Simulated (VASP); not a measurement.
# LiInPt (P-6m2) in VASP: a series of runs

LiInPt is run at these levels: PBEsol; tasks: single point, relaxation of shape and atoms at fixed volume.

All numbers are computed with VASP 6.6.1; they aren't measurements. Logs are shortened: lines on timing, memory, paths and dates and some standing lists are left out, and cuts for length are marked.

### 1 The cell of the first run

The structure is hexagonal, space group P-6m2 (No. 187). Conventional cell: a = 4.208 Å, b = 4.208 Å, c = 2.763 Å, α = 90.00°, β = 90.00°, γ = 120.00°. Li (site symmetry -6m2) has 3 Pt at 2.43 Å and 2 Li at 2.76 Å and 6 In at 2.80 Å within 3.2 Å. Within 3.6 Å of In (site symmetry -6m2) lie 2 In at 2.76 Å and 6 Li at 2.80 Å and 6 Pt at 2.80 Å. Pt (site symmetry -6m2) has 3 Li at 2.43 Å and 2 Pt at 2.76 Å and 6 In at 2.80 Å within 3.2 Å.

### 2 Single point, PBEsol (14.13 Å³/atom)

INCAR

```
ALGO     = Normal         # electronic algorithm
EDIFF    = 1E-6           # SCF threshold, eV
ENCUT    = 750            # plane-wave cutoff, eV
GGA      = PS             # functional
GGA_COMPAT= False        
ISIF     = 2              # what is computed and relaxed
ISMEAR   = -1             # smearing method
LASPH    = True           # aspherical terms in the spheres
LCHARG   = False          # write CHGCAR
LREAL    = False          # projectors in reciprocal space
LWAVE    = False          # write WAVECAR
NBANDS   = 20             # bands
NELM     = 120            # most SCF steps
PREC     = Accurate       # precision mode
SIGMA    = 0.05           # smearing width, eV
```

KPOINTS

```
k-points
0
Gamma
  9 9 12
```

POSCAR

```
LiInPt
1.0
    4.2083490233      0.0000000000      0.0000000000
   -2.1041745116      3.6445371622      0.0000000000
    0.0000000000      0.0000000000      2.7631307166
Li In Pt
1 1 1
Direct
    0.0000000000      0.0000000000      0.0000000000
    0.3333333333      0.6666666667      0.5000000000
    0.6666666667      0.3333333333      0.0000000000
```

Potentials or basis: VASP PAW PBE potentials, release 64 (Li_sv, In_d, Pt).

Command:

```console
$ cat potpaw_PBE.64/Li_sv/POTCAR potpaw_PBE.64/In_d/POTCAR potpaw_PBE.64/Pt/POTCAR > POTCAR
$ mpirun -np 1 vasp_std > vasp.out
```

OUTCAR:

```text
EDIFF = 1E-6
   ENCUT = 750
   GGA = PS
   ISIF = 2
   ISMEAR = -1
   LASPH = True
   LREAL = False
   NELM = 120
   PREC = Accurate

 ion  position               nearest neighbor table
   1  0.000  0.000  0.000-   3 2.43   3 2.43   3 2.43   2 2.80   2 2.80   2 2.80   2 2.80   2 2.80
                             2 2.80
   2  0.333  0.667  0.500-   1 2.80   1 2.80   3 2.80   3 2.80   3 2.80   3 2.80   1 2.80   1 2.80
                             1 2.80   1 2.80   3 2.80   3 2.80
   3  0.667  0.333  0.000-   1 2.43   1 2.43   1 2.43   2 2.80   2 2.80   2 2.80   2 2.80   2 2.80
                             2 2.80

  LATTYP: Found a hexagonal cell.
 ALAT       =     4.2083490233
 C/A-ratio  =     0.6565830689

  Lattice vectors:

 A1 = (   4.2083490233,   0.0000000000,   0.0000000000)
 A2 = (  -2.1041745116,   3.6445371622,   0.0000000000)
 A3 = (   0.0000000000,   0.0000000000,   2.7631307166)

Analysis of symmetry for initial positions (statically):
=====================================================================
 Subroutine PRICEL returns:
 Original cell was already a primitive cell.

 Routine SETGRP: Setting up the symmetry group for a
 hexagonal supercell.

 Subroutine GETGRP returns: Found 12 space group operations
 (whereof 12 operations were pure point group operations)
 out of a pool of 24 trial point group operations.

The static configuration has the point symmetry D_3h.

Analysis of symmetry for dynamics (positions and initial velocities):
=====================================================================
 Subroutine PRICEL returns:
 Original cell was already a primitive cell.

 Routine SETGRP: Setting up the symmetry group for a
 hexagonal supercell.

 Subroutine GETGRP returns: Found 12 space group operations
 (whereof 12 operations were pure point group operations)
 out of a pool of 24 trial point group operations.

The dynamic configuration has the point symmetry D_3h.

 Subroutine INISYM returns: Found 12 space group operations
 (whereof 12 operations are pure point group operations),
 and found     1 'primitive' translations

----------------------------------------------------------------------------------------

                                     Primitive cell

  volume of cell :      42.3795

  direct lattice vectors                    reciprocal lattice vectors
[... 86 lines left out ...]
   LASPH  =      T    aspherical Exc in radial PAW
   ENCUT  =  750.0 eV  55.12 Ry    7.42 a.u.   9.40  9.40  6.17*2*pi/ulx,y,z
   NELM   =    120;   NELMIN=  2; NELMDL= -5     # of ELM steps
   EDIFF  = 0.1E-05   stopping-criterion for ELM
   LREAL  =      F    real-space projection
   EDIFFG = 0.1E-04   stopping-criterion for IOM
   NSW    =      0    number of steps for IOM
   IBRION =     -1    ionic relax: 0-MD 1-quasi-New 2-CG
   NFREE  =      0    steps in history (QN), initial steepest desc. (CG)
   ISIF   =      2    stress and relaxation
   ISYM   =      2    0-nonsym 1-usesym 2-fastsym
   POTIM  = 0.5000    time-step for ionic-motion
   TEBEG  =    0.0;   TEEND  =   0.0 temperature during run
   PSTRESS=    0.0 pullay stress
   NELECT =      26.0000    total number of electrons
   NUPDOWN=      -1.0000    fix difference up-down
   EMIN   =  10.00;   EMAX   =-10.00  energy-range for DOS
   EFERMI =   0.00;   METHOD = LEGACY
   ISMEAR =    -1;   SIGMA  =   0.05  broadening in eV -4-tet -1-fermi 0-gaus
   EFERMI_NEDOS =   21; number of points for ismear=-14 and -15
   IALGO  =     38    algorithm
   IMIX   =      4    mixing-type and parameters
     AMIX     =   0.40;   BMIX     =  1.00
     AMIX_MAG =   1.60;   BMIX_MAG =  1.00
  volume/ion in A,a.u.               =      14.13        95.33
  Fermi-wavevector in a.u.,A,eV,Ry     =   1.391065  2.628732 26.328115  1.935062
  Thomas-Fermi vector in A             =   2.514940
   LORBIT       =      0    0 simple, 1 ext, 2 COOP (PROOUT), +10 PAW based schemes
   GGA     = PS    functional components
   LHFCALC =     F    Hartree Fock is set to
   AEXX    =    0.0000 exact exchange contribution
   IVDW    =     0    specifies the selected vdW correction
   LEPSILON=     F    determine dielectric tensor
   LRPA    =     F    only Hartree local field effects (RPA)
 non-spin polarized calculation
  energy-cutoff  :      750.00
  volume of cell :       42.38
 maximum number of plane-waves:      2005
 NGX is ok and might be reduce to    40
   NGX = 19   NGY = 19   NGZ = 13

 number of electron      26.0000001 magnetization

 Free energy of the ion-electron system (eV)
  ---------------------------------------------------
  ext. energy  EPLUGINS =         0.00000000
  ---------------------------------------------------
  free energy    TOTEN  =       -13.26486632 eV

  energy without entropy =      -13.25806989  energy(sigma->0) =      -13.26146811

 E-fermi :   9.9690     XC(G=0): -12.0571

 val. band max:        9.9223073536   @ k =   0.2222  -0.0000   0.1667
 cond. band min:       9.9750893808   @ k =   0.3333   0.1111   0.1667
 fundamental gap:      0.0527820272
 Fermi energy:         9.9689955809

 k-point     1 :       0.0000    0.0000    0.0000
  band No.  band energies     occupation
      1     -35.1411      2.00000
      2      -5.4837      2.00000
      3      -4.7370      2.00000
      4      -4.7370      2.00000
      5      -4.4545      2.00000
      6      -4.4545      2.00000
[... 541 lines left out ...]
     19      22.7567      0.00000
     20      23.2045      0.00000

 [... further k-points ...]

------------------------ aborting loop because EDIFF is reached ----------------------------------------

  FORCE on cell =-STRESS in cart. coord.  units (eV):
  Direction    XX          YY          ZZ          XY          YZ          ZX
  --------------------------------------------------------------------------------------
  -------------------------------------------------------------------------------------
  Total        4.1919277      4.1919277      4.1567270      0.0000000     -0.0000000      0.0000000
  in kB      158.4779325    158.4779325    157.1471557      0.0000000     -0.0000000      0.0000000
  external PRESSURE =     158.0343402 kB  Pullay stress =       0.0000000 kB

 VOLUME and BASIS-vectors are now :
 -----------------------------------------------------------------------------
  energy-cutoff  :      750.00
  volume of cell :       42.38
      direct lattice vectors                 reciprocal lattice vectors
     4.208349023  0.000000000  0.000000000     0.237622876  0.137191632  0.000000000
    -2.104174512  3.644537162  0.000000000     0.000000000  0.274383263  0.000000000
     0.000000000  0.000000000  2.763130717     0.000000000  0.000000000  0.361908322

 POSITION                                       TOTAL-FORCE (eV/Angst)
 -----------------------------------------------------------------------------------
      0.00000      0.00000      0.00000         0.000000     -0.000000      0.000000
     -0.00000      2.42969      1.38157        -0.000000      0.000000      0.000000
      2.10417      1.21485      0.00000         0.000000     -0.000000      0.000000
 -----------------------------------------------------------------------------------
    total drift:                                0.000000     -0.000000     -0.000000

  FREE ENERGIE OF THE ION-ELECTRON SYSTEM (eV)
  ---------------------------------------------------
  free  energy   TOTEN  =       -13.2648663219 eV

  energy  without entropy=      -13.2580698940  energy(sigma->0) =      -13.26146811
```

OSZICAR:

```text
N       E                     dE             d eps       ncg     rms          rms(c)
DAV:   1     0.228804575222E+03    0.22880E+03   -0.15502E+04  3364   0.219E+03
DAV:   2     0.511492130145E+01   -0.22369E+03   -0.21293E+03  3448   0.466E+02
DAV:   3    -0.132334686529E+02   -0.18348E+02   -0.17889E+02  3800   0.116E+02
DAV:   4    -0.139958513892E+02   -0.76238E+00   -0.75772E+00  4812   0.201E+01
DAV:   5    -0.140236673042E+02   -0.27816E-01   -0.27804E-01  4384   0.376E+00    0.106E+01
DAV:   6    -0.133809088992E+02    0.64276E+00   -0.25283E+00  3988   0.131E+01    0.402E+00
DAV:   7    -0.132915147889E+02    0.89394E-01   -0.19047E-01  4948   0.647E+00    0.216E+00
DAV:   8    -0.132671765920E+02    0.24338E-01   -0.36206E-02  4852   0.180E+00    0.594E-01
DAV:   9    -0.132649501984E+02    0.22264E-02   -0.35433E-03  4648   0.840E-01    0.190E-01
DAV:  10    -0.132648650873E+02    0.85111E-04   -0.17278E-04  4716   0.121E-01    0.694E-02
DAV:  11    -0.132648659329E+02   -0.84563E-06   -0.23771E-05  4612   0.415E-02    0.142E-02
DAV:  12    -0.132648663219E+02   -0.38904E-06   -0.94820E-07  2908   0.882E-03
   1 F= -.13264866E+02 E0= -.13261468E+02  d E =-.679643E-02
```

It took 46 s on 1 thread of Intel Xeon 6975P-C (Granite Rapids), shared host; peak memory 0.29 GiB.

What came out:

| Property | Result |
| --- | --- |
| Free energy | -13.2649 eV |
| Pressure | 15.8 GPa |
| Band gap on the k mesh | zero (bands 13 and 14 overlap by 5.35 eV) |

Caveat: the cell stands under pressure; the PAW data sets were made with another functional, which shifts forces and pressure a little; spin-orbit coupling is left out, which moves the levels of the heavy elements.

### 3 Single point, PBEsol

This run uses another cell than the first one, of 16.62 Å³/atom.

INCAR

```
PREC     = Accurate       # precision mode
ENCUT    = 750            # plane-wave cutoff, eV
EDIFF    = 1E-6           # SCF threshold, eV
ISMEAR   = -1             # smearing method
SIGMA    = 0.05           # smearing width, eV
LREAL    = F              # projectors in reciprocal space
LASPH    = T              # aspherical terms in the spheres
NELM     = 120            # most SCF steps
ALGO     = Normal         # electronic algorithm
ISIF     = 2              # what is computed and relaxed
LWAVE    = F              # write WAVECAR
LCHARG   = F              # write CHGCAR
GGA      = PS             # functional
NBANDS   = 20             # bands
GGA_COMPAT= F
```

KPOINTS

```
Automatic mesh
0
Gamma
  9 9 12
```

POSCAR

```
LiInPt
1.0
    4.4674876125      0.0000000000      0.0000000000
   -2.2337438063      3.8689577635      0.0000000000
    0.0000000000      0.0000000000      2.8845581184
Li In Pt
1 1 1
Direct
    0.0000000000      0.0000000000      0.0000000000
    0.3333333333      0.6666666667      0.5000000000
    0.6666666667      0.3333333333      0.0000000000
```

Potentials or basis: VASP PAW PBE potentials, release 64 (Li_sv, In_d, Pt).

Command:

```console
$ cat potpaw_PBE.64/Li_sv/POTCAR potpaw_PBE.64/In_d/POTCAR potpaw_PBE.64/Pt/POTCAR > POTCAR
$ mpirun -np 1 vasp_std > vasp.out
```

OUTCAR:

```text
PREC = Accurate
   ENCUT = 750
   EDIFF = 1E-6
   ISMEAR = -1
   LREAL = F
   LASPH = T
   NELM = 120
   ISIF = 2
   GGA = PS

 ion  position               nearest neighbor table
   1  0.000  0.000  0.000-   3 2.58   3 2.58   3 2.58   2 2.96   2 2.96   2 2.96   2 2.96   2 2.96
                             2 2.96
   2  0.333  0.667  0.500-   3 2.96   3 2.96   3 2.96   3 2.96   1 2.96   1 2.96   1 2.96   1 2.96
                             1 2.96   1 2.96   3 2.96   3 2.96
   3  0.667  0.333  0.000-   1 2.58   1 2.58   1 2.58   2 2.96   2 2.96   2 2.96   2 2.96   2 2.96
                             2 2.96

  LATTYP: Found a hexagonal cell.
 ALAT       =     4.4674876125
 C/A-ratio  =     0.6456779220

  Lattice vectors:

 A1 = (   4.4674876125,   0.0000000000,   0.0000000000)
 A2 = (  -2.2337438063,   3.8689577635,   0.0000000000)
 A3 = (   0.0000000000,   0.0000000000,   2.8845581184)

Analysis of symmetry for initial positions (statically):
=====================================================================
 Subroutine PRICEL returns:
 Original cell was already a primitive cell.

 Routine SETGRP: Setting up the symmetry group for a
[... 168 lines left out ...]
  energy without entropy =      -13.43114367  energy(sigma->0) =      -13.43471063

 E-fermi :   7.7975     XC(G=0): -11.2192

 val. band max:        7.7670488780   @ k =   0.3333   0.0000   0.4167
 cond. band min:       7.8210728281   @ k =   0.3333   0.1111   0.1667
 fundamental gap:      0.0540239501
 Fermi energy:         7.7974955400

 k-point     1 :       0.0000    0.0000    0.0000
  band No.  band energies     occupation
      1     -37.3629      2.00000
      2      -7.2051      2.00000
      3      -6.6499      2.00000
      4      -6.6499      2.00000
      5      -6.4580      2.00000
      6      -6.4580      2.00000
[... 541 lines left out ...]
     19      19.5981      0.00000
     20      19.8347      0.00000

 [... further k-points ...]

------------------------ aborting loop because EDIFF is reached ----------------------------------------

  FORCE on cell =-STRESS in cart. coord.  units (eV):
  Direction    XX          YY          ZZ          XY          YZ          ZX
  --------------------------------------------------------------------------------------
  -------------------------------------------------------------------------------------
  Total       -1.6245540     -1.6245540     -1.6472746      0.0000000      0.0000000      0.0000000
  in kB      -52.2045194    -52.2045194    -52.9346386      0.0000000      0.0000000      0.0000000
  external PRESSURE =     -52.4478925 kB  Pullay stress =       0.0000000 kB

 VOLUME and BASIS-vectors are now :
 -----------------------------------------------------------------------------
  energy-cutoff  :      750.00
  volume of cell :       49.86
      direct lattice vectors                 reciprocal lattice vectors
     4.467487613  0.000000000  0.000000000     0.223839457  0.129233771  0.000000000
    -2.233743806  3.868957764  0.000000000     0.000000000  0.258467541  0.000000000
     0.000000000  0.000000000  2.884558118     0.000000000  0.000000000  0.346673549

 POSITION                                       TOTAL-FORCE (eV/Angst)
 -----------------------------------------------------------------------------------
      0.00000      0.00000      0.00000         0.000000      0.000000      0.000000
     -0.00000      2.57931      1.44228         0.000000     -0.000000      0.000000
      2.23374      1.28965      0.00000        -0.000000     -0.000000      0.000000
 -----------------------------------------------------------------------------------
    total drift:                               -0.000000      0.000000     -0.000000

  FREE ENERGIE OF THE ION-ELECTRON SYSTEM (eV)
  ---------------------------------------------------
  free  energy   TOTEN  =       -13.4382775921 eV

  energy  without entropy=      -13.4311436674  energy(sigma->0) =      -13.43471063
```

OSZICAR:

```text
N       E                     dE             d eps       ncg     rms          rms(c)
DAV:   1     0.221317596930E+03    0.22132E+03   -0.15066E+04  3372   0.207E+03
DAV:   2     0.433092615779E+01   -0.21699E+03   -0.20688E+03  3460   0.446E+02
DAV:   3    -0.132727059240E+02   -0.17604E+02   -0.17123E+02  3864   0.113E+02
DAV:   4    -0.140636583060E+02   -0.79095E+00   -0.78514E+00  5076   0.200E+01
DAV:   5    -0.140877612368E+02   -0.24103E-01   -0.24093E-01  4292   0.329E+00    0.769E+00
DAV:   6    -0.135497257986E+02    0.53804E+00   -0.28647E+00  3960   0.124E+01    0.280E+00
DAV:   7    -0.134635776609E+02    0.86148E-01   -0.27720E-01  4984   0.542E+00    0.169E+00
DAV:   8    -0.134401160765E+02    0.23462E-01   -0.43757E-02  4684   0.193E+00    0.450E-01
DAV:   9    -0.134383889176E+02    0.17272E-02   -0.38209E-03  4688   0.776E-01    0.203E-01
DAV:  10    -0.134382774558E+02    0.11146E-03   -0.33357E-04  4128   0.159E-01    0.589E-02
DAV:  11    -0.134382769802E+02    0.47565E-06   -0.50163E-05  4376   0.545E-02    0.199E-02
DAV:  12    -0.134382775921E+02   -0.61192E-06   -0.16527E-06  3696   0.931E-03
   1 F= -.13438278E+02 E0= -.13434711E+02  d E =-.713392E-02
```

stdout:

```text
POSCAR found type information on POSCAR LiInPt
 POSCAR found :  3 types and       3 ions
 scaLAPACK will be used
 -----------------------------------------------------------------------------
|                                                                             |
|                                                                             |
|     You enforced a specific xc type in the INCAR file but a different       |
|     I HOPE YOU KNOW WHAT YOU ARE DOING!                                     |
|                                                                             |
 -----------------------------------------------------------------------------

 LDA part: xc-table for (Slater+PW92), standard interpolation
 POSCAR, INCAR and KPOINTS ok, starting setup
 FFT: planning ... GRIDC
 FFT: planning ... GRID_SOFT
 FFT: planning ... GRID
 WAVECAR not read
 entering main loop
```

Wall time 56 s (1 thread of Intel Xeon 6975P-C (Granite Rapids), shared host); peak memory 0.31 GiB.

Results:

* Free energy: -13.4383 eV
* Pressure: -5.2 GPa
* Band gap on the k mesh: zero (bands 13 and 14 overlap by 4.48 eV)

Caveat: the cell stands under tension; the PAW data sets were made with another functional, which shifts forces and pressure a little; spin-orbit coupling is left out, which moves the levels of the heavy elements.

[end of part 1 of 2]
